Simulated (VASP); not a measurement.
# Si (P6_3/mmc) in VASP: further runs

The runs below take Si through single point, with PBE.

All numbers are computed with VASP 6.6.1; they aren't measurements. Logs are shortened: lines on timing, memory, paths and dates and some standing lists are left out, and cuts for length are marked.

**1. The structure**

Symmetry: P6_3/mmc, No. 194, hexagonal system. The conventional cell has a = 3.831 Å, b = 3.831 Å, c = 6.333 Å, α = 90.00°, β = 90.00°, γ = 120.00°. Si (site symmetry 3m) has 4 Si at 2.35 to 2.37 Å as nearest neighbours.

This isn't the form of Si at room conditions, which is diamond.

**2. Single point, PBE**

File INCAR:

```
SYSTEM = Si
PREC = Accurate
ENCUT = 520
EDIFF = 1E-7
ISMEAR = -1
SIGMA = 0.1
LREAL = .FALSE.
LASPH = .TRUE.
NELM = 100
ALGO = Normal
ISIF = 2
LWAVE = .FALSE.
LCHARG = .FALSE.
GGA = PE
NBANDS = 16
```

File KPOINTS:

```
regular mesh
0
G
  6 6 4
  0 0 0
```

File POSCAR:

```
Si
1.0
    3.8313170000      0.0000000000      0.0000000000
   -1.9156585000      3.3180178520      0.0000000000
    0.0000000000      0.0000000000      6.3326220000
Si
4
Direct
    0.3333333333      0.6666666667      0.0630090000
    0.6666666667      0.3333333333      0.5630100000
    0.3333333333      0.6666666667      0.4369910000
    0.6666666667      0.3333333333      0.9369900000
```

Potentials or basis: VASP PAW PBE potentials, release 64 (Si).

Command:

```sh
cat potpaw_PBE.64/Si/POTCAR > POTCAR
mpirun -np 1 vasp_std > vasp.out
```

OUTCAR:

```text
SYSTEM = Si
   PREC = Accurate
   ENCUT = 520
   EDIFF = 1E-7
   ISMEAR = -1
   LREAL = .FALSE.
   LASPH = .TRUE.
   NELM = 100
   ISIF = 2
   GGA = PE

 ion  position               nearest neighbor table
   1  0.333  0.667  0.063-   4 2.35   4 2.35   4 2.35   3 2.37
   2  0.667  0.333  0.563-   3 2.35   3 2.35   3 2.35   4 2.37
   3  0.333  0.667  0.437-   2 2.35   2 2.35   2 2.35   1 2.37
   4  0.667  0.333  0.937-   1 2.35   1 2.35   1 2.35   2 2.37

  LATTYP: Found a hexagonal cell.
 ALAT       =     3.8313170000
 C/A-ratio  =     1.6528577510

  Lattice vectors:

 A1 = (   3.8313170000,   0.0000000000,   0.0000000000)
 A2 = (  -1.9156585000,   3.3180178520,   0.0000000000)
 A3 = (   0.0000000000,   0.0000000000,   6.3326220000)

Analysis of symmetry for initial positions (statically):
=====================================================================
 Subroutine PRICEL returns:
 Original cell was already a primitive cell.

 Routine SETGRP: Setting up the symmetry group for a
 hexagonal supercell.

 Subroutine GETGRP returns: Found 24 space group operations
 (whereof 12 operations were pure point group operations)
 out of a pool of 24 trial point group operations.

The static configuration has the point symmetry D_3d.
 The point group associated with its full space group is D_6h.

Analysis of symmetry for dynamics (positions and initial velocities):
=====================================================================
 Subroutine PRICEL returns:
 Original cell was already a primitive cell.

 Routine SETGRP: Setting up the symmetry group for a
 hexagonal supercell.

 Subroutine GETGRP returns: Found 24 space group operations
 (whereof 12 operations were pure point group operations)
 out of a pool of 24 trial point group operations.

The dynamic configuration has the point symmetry D_3d.
 The point group associated with its full space group is D_6h.

 Subroutine INISYM returns: Found 24 space group operations
 (whereof 12 operations are pure point group operations),
 and found     1 'primitive' translations

----------------------------------------------------------------------------------------

                                     Primitive cell

  volume of cell :      80.5027

  direct lattice vectors                    reciprocal lattice vectors
     3.831317000  0.000000000  0.000000000     0.261006855  0.150692378  0.000000000
    -1.915658500  3.318017852  0.000000000     0.000000000  0.301384756  0.000000000
     0.000000000  0.000000000  6.332622000     0.000000000  0.000000000  0.157912473

  length of vectors
     3.831317000  3.831317000  6.332622000     0.301384756  0.301384756  0.157912473

  position of ions in fractional coordinates (direct lattice)
     0.333333333  0.666666667  0.063009000
     0.666666667  0.333333333  0.563010000
     0.333333333  0.666666667  0.436991000
     0.666666667  0.333333333  0.936990000

  ion indices of the primitive-cell ions
   primitive index   ion index
                 1           1
                 2           2
                 3           3
                 4           4

----------------------------------------------------------------------------------------

 KPOINTS: regular mesh

Automatic generation of k-mesh.
 Grid dimensions read from file:
 generate k-points for:    6    6    4

 Generating k-lattice:

  Cartesian coordinates                     Fractional coordinates (reciprocal lattice)
     0.043501142  0.025115396  0.000000000     0.166666667  0.000000000  0.000000000
     0.000000000  0.050230793  0.000000000     0.000000000  0.166666667  0.000000000
     0.000000000  0.000000000  0.039478118     0.000000000  0.000000000  0.250000000

  Length of vectors
     0.050230793  0.050230793  0.039478118

  Shift w.r.t. Gamma in fractional coordinates (k-lattice)
     0.000000000  0.000000000  0.000000000

 Subroutine IBZKPT returns following result:
 ===========================================

 Found     21 irreducible k-points:

 Following reciprocal coordinates:
            Coordinates               Weight
  0.000000  0.000000  0.000000      1.000000
  0.166667  0.000000  0.000000      6.000000
  0.333333 -0.000000  0.000000      6.000000
  0.500000  0.000000  0.000000      3.000000
  0.166667  0.166667  0.000000      6.000000
  0.333333  0.166667  0.000000     12.000000
[... 13 lines left out ...]
  0.333333  0.166667  0.500000     12.000000
  0.333333  0.333333  0.500000      2.000000
   k-points           NKPTS =     21   k-points in BZ     NKDIM =     21   number of bands    NBANDS=     16
   number of dos      NEDOS =    301   number of ions     NIONS =      4
   total plane-waves  NPLWV =  37632
   dimension x,y,z NGX =    28 NGY =   28 NGZ =   48
   dimension x,y,z NGXF=    56 NGYF=   56 NGZF=   96
   ions per type =               4
   NGX,Y,Z   is equivalent  to a cutoff of  12.15, 12.15, 12.60 a.u.
   NGXF,Y,Z  is equivalent  to a cutoff of  24.30, 24.30, 25.20 a.u.
 SYSTEM =  Si
   PREC   = accura    normal or accurate (medium, high low for compatibility)
   ISTART =      0    job   : 0-new  1-cont  2-samecut
   ICHARG =      2    charge: 1-file 2-atom 10-const
   ISPIN  =      1    spin polarized calculation?
   LNONCOLLINEAR =      F non collinear calculations
   LSORBIT =      F    spin-orbit coupling
   LASPH  =      T    aspherical Exc in radial PAW
   ENCUT  =  520.0 eV  38.22 Ry    6.18 a.u.   7.12  7.12 11.77*2*pi/ulx,y,z
   NELM   =    100;   NELMIN=  2; NELMDL= -5     # of ELM steps
   EDIFF  = 0.1E-06   stopping-criterion for ELM
   LREAL  =      F    real-space projection
   EDIFFG = 0.1E-05   stopping-criterion for IOM
   NSW    =      0    number of steps for IOM
   IBRION =     -1    ionic relax: 0-MD 1-quasi-New 2-CG
   NFREE  =      0    steps in history (QN), initial steepest desc. (CG)
   ISIF   =      2    stress and relaxation
   ISYM   =      2    0-nonsym 1-usesym 2-fastsym
   POTIM  = 0.5000    time-step for ionic-motion
   TEBEG  =    0.0;   TEEND  =   0.0 temperature during run
   PSTRESS=    0.0 pullay stress
   NELECT =      16.0000    total number of electrons
   NUPDOWN=      -1.0000    fix difference up-down
   EMIN   =  10.00;   EMAX   =-10.00  energy-range for DOS
   EFERMI =   0.00;   METHOD = LEGACY
   ISMEAR =    -1;   SIGMA  =   0.10  broadening in eV -4-tet -1-fermi 0-gaus
   EFERMI_NEDOS =   21; number of points for ismear=-14 and -15
   IALGO  =     38    algorithm
   IMIX   =      4    mixing-type and parameters
     AMIX     =   0.40;   BMIX     =  1.00
     AMIX_MAG =   1.60;   BMIX_MAG =  1.00
  volume/ion in A,a.u.               =      20.13       135.81
  Fermi-wavevector in a.u.,A,eV,Ry     =   0.955384  1.805414 12.418839  0.912759
  Thomas-Fermi vector in A             =   2.084217
   LORBIT       =      0    0 simple, 1 ext, 2 COOP (PROOUT), +10 PAW based schemes
   GGA     = PE    functional components
   LHFCALC =     F    Hartree Fock is set to
   AEXX    =    0.0000 exact exchange contribution
   IVDW    =     0    specifies the selected vdW correction
   LEPSILON=     F    determine dielectric tensor
   LRPA    =     F    only Hartree local field effects (RPA)
 non-spin polarized calculation
  energy-cutoff  :      520.00
  volume of cell :       80.50
 maximum number of plane-waves:      2208
   NGX = 15   NGY = 15   NGZ = 23

 number of electron      15.9999999 magnetization

 Free energy of the ion-electron system (eV)
  ---------------------------------------------------
  ext. energy  EPLUGINS =         0.00000000
  ---------------------------------------------------
  free energy    TOTEN  =       -21.62554133 eV

  energy without entropy =      -21.62155550  energy(sigma->0) =      -21.62354841

 E-fermi :   6.1939     XC(G=0):  -9.3822

 val. band max:        6.0310939251   @ k =   0.0000   0.0000   0.0000
 cond. band min:       6.4485665593   @ k =   0.5000   0.0000   0.0000
 fundamental gap:      0.4174726341
 Fermi energy:         6.1938785979

 k-point     1 :       0.0000    0.0000    0.0000
  band No.  band energies     occupation
      1      -6.1604      2.00000
      2      -3.8765      2.00000
      3      -1.1824      2.00000
      4       4.5137      2.00000
      5       4.5137      2.00000
      6       5.6788      1.98848
[... 8 lines left out ...]
     15      10.2006      0.00000
     16      11.9546      0.00000

 k-point     2 :       0.1667    0.0000    0.0000
  band No.  band energies     occupation
      1      -5.8390      2.00000
      2      -3.5479      2.00000
      3      -1.0370      2.00000
      4       2.6421      2.00000
      5       3.9680      2.00000
      6       4.1827      2.00000
[... 8 lines left out ...]
     15      11.3312      0.00000
     16      11.7311      0.00000

 k-point     3 :       0.3333   -0.0000    0.0000
  band No.  band energies     occupation
      1      -4.9220      2.00000
      2      -2.6016      2.00000
      3      -1.3204      2.00000
      4       1.1329      2.00000
      5       1.6381      2.00000
      6       3.2515      2.00000
[... 8 lines left out ...]
     15      13.0208      0.00000
     16      13.1338      0.00000

 k-point     4 :       0.5000    0.0000    0.0000
  band No.  band energies     occupation
      1      -3.9770      2.00000
      2      -2.4034      2.00000
      3      -1.5941      2.00000
      4       0.0592      2.00000
      5       1.3722      2.00000
      6       2.9795      2.00000
[... 8 lines left out ...]
     15      12.4959      0.00000
     16      14.1805      0.00000
[... 267 lines left out ...]
 k-point    19 :       0.1667    0.1667    0.5000
  band No.  band energies     occupation
      1      -4.4384      2.00000
      2      -4.4383      2.00000
      3       0.8078      2.00000
      4       0.8080      2.00000
      5       3.2428      2.00000
      6       3.2429      2.00000
[... 8 lines left out ...]
     15      11.6080      0.00000
     16      11.6081      0.00000

 k-point    20 :       0.3333    0.1667    0.5000
  band No.  band energies     occupation
      1      -3.3841      2.00000
      2      -3.3839      2.00000
      3      -0.8180      2.00000
      4      -0.8179      2.00000
      5       2.4384      2.00000
      6       2.4385      2.00000
[... 8 lines left out ...]
     15      12.7929      0.00000
     16      12.7930      0.00000

 k-point    21 :       0.3333    0.3333    0.5000
  band No.  band energies     occupation
      1      -2.7200      2.00000
      2      -2.7198      2.00000
      3      -1.3830      2.00000
      4      -1.3829      2.00000
      5       1.5565      2.00000
      6       1.5565      2.00000
[... 8 lines left out ...]
     15      12.3194      0.00000
     16      12.3195      0.00000

------------------------ aborting loop because EDIFF is reached ----------------------------------------

  FORCE on cell =-STRESS in cart. coord.  units (eV):
  Direction    XX          YY          ZZ          XY          YZ          ZX
  --------------------------------------------------------------------------------------
  -------------------------------------------------------------------------------------
  Total        0.7425197      0.7425197      0.6114788      0.0000000      0.0000000      0.0000000
  in kB       14.7777456     14.7777456     12.1697489      0.0000000      0.0000000      0.0000000
  external PRESSURE =      13.9084134 kB  Pullay stress =       0.0000000 kB

 VOLUME and BASIS-vectors are now :
 -----------------------------------------------------------------------------
  energy-cutoff  :      520.00
  volume of cell :       80.50
      direct lattice vectors                 reciprocal lattice vectors
     3.831317000  0.000000000  0.000000000     0.261006855  0.150692378  0.000000000
    -1.915658500  3.318017852  0.000000000     0.000000000  0.301384756  0.000000000
     0.000000000  0.000000000  6.332622000     0.000000000  0.000000000  0.157912473

 POSITION                                       TOTAL-FORCE (eV/Angst)
 -----------------------------------------------------------------------------------
     -0.00000      2.21201      0.39901         0.000000      0.000000     -0.010308
      1.91566      1.10601      3.56533        -0.000000     -0.000000     -0.010308
     -0.00000      2.21201      2.76730         0.000000      0.000000      0.010308
      1.91566      1.10601      5.93360        -0.000000     -0.000000      0.010308
 -----------------------------------------------------------------------------------
    total drift:                               -0.000000      0.000000     -0.000318

  FREE ENERGIE OF THE ION-ELECTRON SYSTEM (eV)
  ---------------------------------------------------
  free  energy   TOTEN  =       -21.6255413296 eV

  energy  without entropy=      -21.6215554980  energy(sigma->0) =      -21.62354841
```

Wall time 14 s (1 thread of AMD EPYC 9R45 (Zen 5), shared host); peak memory 0.15 GiB.

Results:

| Item | Value |
| --- | --- |
| Free energy | -21.6255 eV |
| Pressure | 1.4 GPa |
| Largest force | 0.010 eV/Å |
| Band gap on the k mesh | 0.42 eV, indirect (least direct gap 1.03 eV) |

Forces in eV/Å, atoms in the order of the input:
```
Si   0.000  0.000 -0.010
Si   0.000  0.000 -0.010
Si   0.000  0.000  0.010
Si   0.000  0.000  0.010
```

Stress tensor (GPa, compression positive):
```
1.48 0.00 0.00
0.00 1.48 0.00
0.00 0.00 1.22
```

Levels at points of the mesh, in eV from the valence-band top:
```
           k point  band 4  band 5  band 6  band 7  band 8  band 9  band 10  band 11  band 12  band 13
(0.00, 0.00, 0.00)   -1.52   -1.52   -0.35    0.00    0.00    1.03     2.00     2.00     2.34     3.51
(0.50, 0.00, 0.00)   -5.97   -4.66   -3.05   -2.98   -1.44    0.42     2.35     2.99     3.11     4.42
(0.00, 0.00, 0.50)   -4.23   -0.93   -0.93   -0.93   -0.93    1.81     1.81     2.98     2.98     2.98
(0.50, 0.00, 0.50)   -7.25   -2.45   -2.45   -2.42   -2.42    0.92     0.92     1.67     1.67     5.62
```

**3. Single point, PBE**

File INCAR:

```
ALGO = Normal ; EDIFF = 1E-7
ENCUT = 520 ; GGA = PE
ISIF = 2 ; ISMEAR = -1
LASPH = T ; LCHARG = T
LELF = T ; LREAL = F
LVHAR = T ; LWAVE = F
NBANDS = 16 ; NELM = 80
PREC = Accurate ; SIGMA = 0.1
```

File KPOINTS:

```
k-points
0
Gamma
  6 6 4
```

POSCAR is that of step 2.

Potentials or basis: VASP PAW PBE potentials, release 64 (Si).

Command:

```sh
cat potpaw_PBE.64/Si/POTCAR > POTCAR
mpirun -np 1 vasp_std > vasp.out
```

Run time: 14 s. Hardware: 1 thread of AMD EPYC 9R45 (Zen 5), shared host; peak memory 0.15 GiB.

It converged, with:

```
Free energy            : -21.6255 eV
Pressure               : 1.4 GPa
Largest force          : 0.010 eV/Å
Band gap on the k mesh : 0.42 eV, indirect (least direct gap 1.03 eV)
```

Forces on the atoms (eV/Å):
```
Si   0.000  0.000 -0.010
Si   0.000  0.000 -0.010
Si   0.000  0.000  0.010
Si   0.000  0.000  0.010
```

Stress tensor (GPa, compression positive):
```
1.48 0.00 0.00
0.00 1.48 0.00
0.00 0.00 1.22
```

Levels at points of the mesh, in eV from the valence-band top:
```
           k point  band 5  band 6  band 7  band 8  band 9  band 10  band 11  band 12
(0.00, 0.00, 0.00)   -1.52   -0.35    0.00    0.00    1.03     2.00     2.00     2.34
(0.50, 0.00, 0.00)   -4.66   -3.05   -2.98   -1.44    0.42     2.35     2.99     3.11
(0.00, 0.00, 0.50)   -0.93   -0.93   -0.93   -0.93    1.81     1.81     2.98     2.98
(0.50, 0.00, 0.50)   -2.45   -2.45   -2.42   -2.42    0.92     0.92     1.67     1.67
```

A k mesh can miss the band edges. PBE gaps usually lie below the measured ones, often by a third to a half.
